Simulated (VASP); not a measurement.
## CaF2 (Fluorite): F into a neighbouring F vacancy

Aim: the barrier for one hop in CaF2 (Fluorite): F into a neighbouring F vacancy. The start is a cell from a database of measured crystal structures.

Program: VASP 6.6.1. Level of theory: PBEsol; plane waves and PAW (Ca_pv, F). Results are calculated unless marked as measured.

### 1. The host crystal

Symmetry: Fm-3m, No. 225, cubic system. Conventional cell: a = 5.462 Å, b = 5.462 Å, c = 5.462 Å, α = 90.00°, β = 90.00°, γ = 90.00°. Nearest to Ca lie 8 F at 2.37 Å. Nearest to F lie 4 Ca at 2.37 Å. Farther neighbours and most contacts between anions are not listed.

Structure file:

```cif
data_structure
_symmetry_space_group_name_H-M 'Fm-3m'
_symmetry_Int_Tables_number 225
_cell_length_a 5.4620
_cell_length_b 5.4620
_cell_length_c 5.4620
_cell_angle_alpha 90.000
_cell_angle_beta 90.000
_cell_angle_gamma 90.000
_cell_volume 162.95
loop_
_atom_site_label
_atom_site_type_symbol
_atom_site_symmetry_multiplicity
_atom_site_Wyckoff_symbol
_atom_site_fract_x
_atom_site_fract_y
_atom_site_fract_z
_atom_site_occupancy
Ca1 Ca 4 a 0.00000 0.00000 0.00000 1
F1 F 8 c 0.25000 0.25000 0.75000 1
```

### 2. Relax the host

The later steps need the crystal at this functional's own lattice; a raised cutoff keeps the stress reliable while the cell changes.

Contents of INCAR:

```
SYSTEM = CaF2
PREC = Accurate
ENCUT = 520
EDIFF = 1E-06
NELM = 120
ISMEAR = 0
SIGMA = 0.1
LREAL = .FALSE.
ALGO = Normal
GGA = PS
NBANDS = 17
LORBIT = 11
LWAVE = .FALSE.
LCHARG = .FALSE.
KPAR = 6
IBRION = 2
NSW = 40
ISIF = 3
EDIFFG = -0.02
POTIM = 0.4
```

Contents of POSCAR:

```
CaF2
1.0
    0.0000000000      2.7310000000      2.7310000000
    2.7310000000      0.0000000000      2.7310000000
    2.7310000000      2.7310000000      0.0000000000
Ca F
1 2
Direct
    0.0000000000      0.0000000000      0.0000000000
    0.7500000000      0.7500000000      0.7500000000
    0.2500000000      0.2500000000      0.2500000000
```

Contents of KPOINTS:

```
Automatic mesh
0
Gamma
6 6 6
0 0 0
```

PAW data sets: Ca_pv and F (PBE family, release 64).

Command:

```sh
$ mpirun -np 6 vasp_std
```

What it wrote:

```text
[banner, memory and clock lines left out]
running    6 mpi-ranks, on    1 nodes
 distrk:  each k-point on    1 cores,    6 groups
 distr:  one band on    1 cores,    1 groups

 POSCAR found type information on POSCAR CaF
 POSCAR found :  2 types and       3 ions
|                                                                             |
|           W    W    AA    RRRRR   N    N  II  N    N   GGGG   !!!           |
|           W    W   A  A   R    R  NN   N  II  NN   N  G    G  !!!           |
|           W    W  A    A  R    R  N N  N  II  N N  N  G       !!!           |
|           W WW W  AAAAAA  RRRRR   N  N N  II  N  N N  G  GGG   !            |
|           WW  WW  A    A  R   R   N   NN  II  N   NN  G    G                |
|           W    W  A    A  R    R  N    N  II  N    N   GGGG   !!!           |
|                                                                             |
|     For optimal performance we recommend to set                             |
|       NCORE = 2 up to number-of-cores-per-socket                            |
|     NCORE specifies how many cores store one orbital (NPAR=cpu/NCORE).      |
|     This setting can greatly improve the performance of VASP for DFT.       |
|     The default, NCORE=1 might be grossly inefficient on modern             |
|     multi-core architectures or massively parallel machines. Do your        |
|     Unfortunately you need to use the default for GW and RPA                |
|     calculations (for HF NCORE is supported but not extensively tested      |
|     yet).                                                                   |
|                                                                             |

|                                                                             |
|               ----> ADVICE to this user running VASP <----                  |
|                                                                             |
|     You enforced a specific xc type in the INCAR file but a different       |
|     [... a line on the potential file left out ...]
|     I HOPE YOU KNOW WHAT YOU ARE DOING!                                     |
|                                                                             |

 LDA part: xc-table for (Slater+PW92), standard interpolation
 POSCAR, INCAR and KPOINTS ok, starting setup
 FFT: planning ... GRIDC
 FFT: planning ... GRID_SOFT
 FFT: planning ... GRID
 WAVECAR not read
 entering main loop
       N       E                     dE             d eps       ncg     rms          rms(c)
DAV:   1     0.250471465319E+03    0.25047E+03   -0.97520E+03   576   0.198E+03
DAV:   2     0.161285927122E+02   -0.23434E+03   -0.22273E+03   689   0.386E+02
DAV:   3    -0.177674851729E+02   -0.33896E+02   -0.30416E+02   651   0.144E+02
DAV:   4    -0.189387532667E+02   -0.11713E+01   -0.11705E+01   692   0.279E+01
DAV:   5    -0.189638575987E+02   -0.25104E-01   -0.25102E-01   808   0.386E+00    0.634E+00
DAV:   6    -0.179078342194E+02    0.10560E+01   -0.48280E+00   845   0.231E+01    0.248E+00
DAV:   7    -0.179082022250E+02   -0.36801E-03   -0.92682E-02   594   0.310E+00    0.146E+00
DAV:   8    -0.179283788766E+02   -0.20177E-01   -0.36051E-02   670   0.231E+00    0.270E-01
DAV:   9    -0.179290155687E+02   -0.63669E-03   -0.42788E-03   794   0.648E-01    0.102E-01
DAV:  10    -0.179302223599E+02   -0.12068E-02   -0.15018E-03   551   0.400E-01    0.193E-02
DAV:  11    -0.179302291278E+02   -0.67679E-05   -0.44008E-05   734   0.734E-02    0.127E-02
DAV:  12    -0.179302354561E+02   -0.63283E-05   -0.14063E-05   568   0.364E-02    0.178E-03
DAV:  13    -0.179302357291E+02   -0.27302E-06   -0.89761E-07   617   0.134E-02
   1 F= -.17930236E+02 E0= -.17930236E+02  d E =-.179302E+02
 curvature:   0.00 expect dE= 0.000E+00 dE for cont linesearch  0.000E+00
 trial: gam= 0.00000 g(F)=  0.948E-47 g(S)=  0.121E-01 ort = 0.000E+00 (trialstep = 0.100E+01)
 search vector abs. value=  0.121E-01
 bond charge predicted
       N       E                     dE             d eps       ncg     rms          rms(c)
DAV:   1    -0.180290694618E+02   -0.98834E-01   -0.18909E+00   673   0.161E+01    0.241E+00
DAV:   2    -0.179439849268E+02    0.85085E-01   -0.42684E-01   802   0.622E+00    0.459E-01
DAV:   3    -0.179393296309E+02    0.46553E-02   -0.14387E-02   730   0.238E+00    0.247E-01
DAV:   4    -0.179374962063E+02    0.18334E-02   -0.27426E-03   643   0.147E+00    0.489E-02
DAV:   5    -0.179374783563E+02    0.17850E-04   -0.47508E-04   710   0.210E-01    0.143E-02
DAV:   6    -0.179374789406E+02   -0.58427E-06   -0.16883E-05   780   0.489E-02    0.911E-03
DAV:   7    -0.179374803574E+02   -0.14168E-05   -0.56003E-06   655   0.227E-02    0.204E-03
DAV:   8    -0.179374805745E+02   -0.21712E-06   -0.15703E-07   397   0.532E-03
   2 F= -.17937481E+02 E0= -.17937481E+02  d E =-.724485E-02
 trial-energy change:   -0.007245  1 .order   -0.007192   -0.012064   -0.002320
 step:   1.2289(harm=  1.2381)  dis= 0.00000  next Energy=   -17.937747 (dE=-0.751E-02)
 bond charge predicted
       N       E                     dE             d eps       ncg     rms          rms(c)
DAV:   1    -0.179425180877E+02   -0.50377E-02   -0.99543E-02   674   0.375E+00    0.549E-01
DAV:   2    -0.179380653440E+02    0.44527E-02   -0.22044E-02   801   0.140E+00    0.105E-01
DAV:   3    -0.179378184334E+02    0.24691E-03   -0.70748E-04   737   0.540E-01    0.565E-02
DAV:   4    -0.179377230644E+02    0.95369E-04   -0.14290E-04   648   0.334E-01    0.105E-02
DAV:   5    -0.179377233524E+02   -0.28798E-06   -0.23966E-05   701   0.468E-02    0.320E-03
DAV:   6    -0.179377237204E+02   -0.36802E-06   -0.74897E-07   495   0.112E-02
   3 F= -.17937724E+02 E0= -.17937724E+02  d E =-.748799E-02
 curvature:  -0.62 expect dE=-0.415E-05 dE for cont linesearch -0.415E-05
 trial: gam= 0.00000 g(F)=  0.476E-46 g(S)=  0.671E-05 ort =-0.285E-03 (trialstep = 0.105E+01)
 search vector abs. value=  0.671E-05
 reached required accuracy - stopping structural energy minimisation
```

The job ended after 10 s (6 MPI ranks of AMD EPYC 9R14 (Zen 4), shared host; peak memory 0.92 GiB; 54 s of CPU time).

Lines that name or quote the potential files are left out of all logs, and their timing lines are given in words.

From OUTCAR (step 2):

```text
ion  position               nearest neighbor table
   1  0.000  0.000  0.000-   2 2.37   2 2.37   2 2.37   2 2.37   3 2.37   3 2.37   3 2.37   3 2.37

  LATTYP: Found a face centered cubic cell.
 ALAT       =     5.4620000000

 Subroutine GETGRP returns: Found 48 space group operations
 (whereof 48 operations were pure point group operations)

The static configuration has the point symmetry O_h .

 Found     16 irreducible k-points:

   k-points           NKPTS =     16   k-points in BZ     NKDIM =     16   number of bands    NBANDS=     17

   dimension x,y,z NGX =    30 NGY =   30 NGZ =   30
   dimension x,y,z NGXF=    60 NGYF=   60 NGZF=   60

   ENCUT  =  520.0 eV  38.22 Ry    6.18 a.u.   7.18  7.18  7.18*2*pi/ulx,y,z

   NELECT =      22.0000    total number of electrons

 k-points in reciprocal lattice and weights: Automatic mesh
   0.00000000  0.00000000  0.00000000       0.005
   0.16666667  0.00000000  0.00000000       0.037
   0.33333333  0.00000000  0.00000000       0.037
   0.50000000  0.00000000  0.00000000       0.019
   0.16666667  0.16666667  0.00000000       0.028
   0.33333333  0.16666667  0.00000000       0.111
   0.50000000  0.16666667  0.00000000       0.111
  -0.33333333  0.16666667  0.00000000       0.111
  -0.16666667  0.16666667  0.00000000       0.056
[...]
-0.33333333  0.33333333  0.16666667       0.111
  -0.33333333  0.50000000  0.16666667       0.056

 average (electrostatic) potential at core
       1 -46.2215       2 -76.4161       3 -76.4161

 E-fermi :  -0.1757

 k-point     1 :       0.0000    0.0000    0.0000
  band No.  band energies     occupation
    ...
      7      -2.9314      2.00000
      8      -2.9314      2.00000
      9      -0.9650      2.00000
     10      -0.9650      2.00000
     11      -0.9650      2.00000
     12       6.5370      0.00000
     13       8.5278      0.00000
     14       8.5278      0.00000
     15      10.7488      0.00000
     16      10.7488      0.00000
    ...

 k-point     2 :       0.1667    0.0000    0.0000
  band No.  band energies     occupation
    ...
      7      -2.8023      2.00000
      8      -2.6975      2.00000
      9      -1.2827      2.00000
     10      -1.0956      2.00000
     11      -1.0956      2.00000
     12       7.2262      0.00000
     13       8.5901      0.00000
     14       8.5901      0.00000
     15      10.4942      0.00000
     16      10.6740      0.00000
    ...

 k-point     3 :       0.3333    0.0000    0.0000
  band No.  band energies     occupation
    ...
      7      -2.5031      2.00000
      8      -2.2467      2.00000
      9      -1.8006      2.00000
     10      -1.3844      2.00000
     11      -1.3844      2.00000
     12       8.4682      0.00000
     13       8.7102      0.00000
     14       8.7102      0.00000
     15      10.2361      0.00000
     16      10.5252      0.00000
    ...

  Total        0.0131858      0.0131858      0.0131858      0.0000000      0.0000000     -0.0000000
  in kB        0.5325871      0.5325871      0.5325871      0.0000000      0.0000000     -0.0000000
  external PRESSURE =       0.5325871 kB  Pullay stress =       0.0000000 kB

  energy-cutoff  :      520.00
  volume of cell :       39.67
      direct lattice vectors                 reciprocal lattice vectors
    -0.000000000  2.706860506  2.706860506    -0.184715836  0.184715836  0.184715836
     2.706860506 -0.000000000  2.706860506     0.184715836 -0.184715836  0.184715836
     2.706860506  2.706860506  0.000000000     0.184715836  0.184715836 -0.184715836

 POSITION                                       TOTAL-FORCE (eV/Angst)
 -----------------------------------------------------------------------------------
      0.00000      0.00000      0.00000        -0.000000     -0.000000     -0.000000
      4.06029      4.06029      4.06029        -0.000000     -0.000000     -0.000000
      1.35343      1.35343      1.35343         0.000000      0.000000      0.000000
 -----------------------------------------------------------------------------------
    total drift:                                0.000000     -0.000000      0.000000

  FREE ENERGIE OF THE ION-ELECTRON SYSTEM (eV)
  ---------------------------------------------------
  free  energy   TOTEN  =       -17.9377237204 eV

  energy  without entropy=      -17.9377237204  energy(sigma->0) =      -17.93772372

 reached required accuracy - stopping structural energy minimisation

 total charge
# of ion       s       p       d       tot
------------------------------------------
    1        0.187   6.210   0.584   6.981
    2        1.730   4.380   0.000   6.110
    3        1.730   4.380   0.000   6.110
--------------------------------------------------
tot          3.647  14.970   0.584  19.201

[... 3 further parts left out ...]
```

CONTCAR:

```
CaF2
   1.00000000000000
    -0.0000000000000000    2.7068605060184412    2.7068605060184412
     2.7068605060184412   -0.0000000000000000    2.7068605060184412
     2.7068605060184412    2.7068605060184412    0.0000000000000000
  Ca              F
     1     2
Direct
     0.0000000000000000    0.0000000000000000    0.0000000000000000
     0.7500000000000000    0.7500000000000000    0.7500000000000000
     0.2500000000000000    0.2500000000000000    0.2500000000000000
```

The gap is read on the k-mesh alone, so it is an upper bound where the band edges lie off the mesh. The PAW data sets were made with PBE, which is usual practice but a small mismatch for other functionals. The run keeps the 48 symmetry operations of its start, so it cannot find a distortion of lower symmetry.

Step by step:

```tsv
step	energy less that of the first step (eV)	largest force (eV/Å)	pressure (GPa)	volume (Å³)
1	0.0000	0.0000	-2.20	40.74
2	-0.0072	0.0000	-0.43	39.86
3	-0.0075	0.0000	0.05	39.67
```

```tsv
conventional cell, symmetrised	before	after	change
a (Å)	5.462	5.414	-0.9 %
b (Å)	5.462	5.414	-0.9 %
c (Å)	5.462	5.414	-0.9 %
volume (Å³/atom)	13.58	13.22	-2.6 %
```

Final coordinates:

```xyz
3
Lattice="0.0000 2.7069 2.7069 2.7069 0.0000 2.7069 2.7069 2.7069 0.0000" Properties=species:S:1:pos:R:3 pbc="T T T"
Ca    0.0000    0.0000    0.0000
F     4.0603    4.0603    4.0603
F     1.3534    1.3534    1.3534
```

Numbers from this step:

```yaml
electronic_cycles: 27
electrons: 22
free_energy_toten: -17.94 eV
fermi_energy: -0.1757 eV
labelled_metallic_from_the_levels_on_this_mesh: no
gap_on_the_k_mesh: 7.236 eV
least_direct_gap_on_the_k_mesh: 7.502 eV
```

The run ended after 3 ionic steps, 0.007 eV below its first step, once forces and stress met EDIFFG = -0.02.

(Continued in part 2 of 6.)

[Lines on the potential files, build, host, timing and source positions are cut from VASP's logs without a mark.]

[Logs are printed without paths, hosts, clocks, repeated set-up lines and the standing remarks that a program may print on its own settings, such as how far it seeks lower states.]

[Hosts, paths, dates, database ids (printed as entryN), source tags and the programs' standing remarks are cut or masked in the printed files.]

[Runs that stopped without an error message from VASP are left out.]
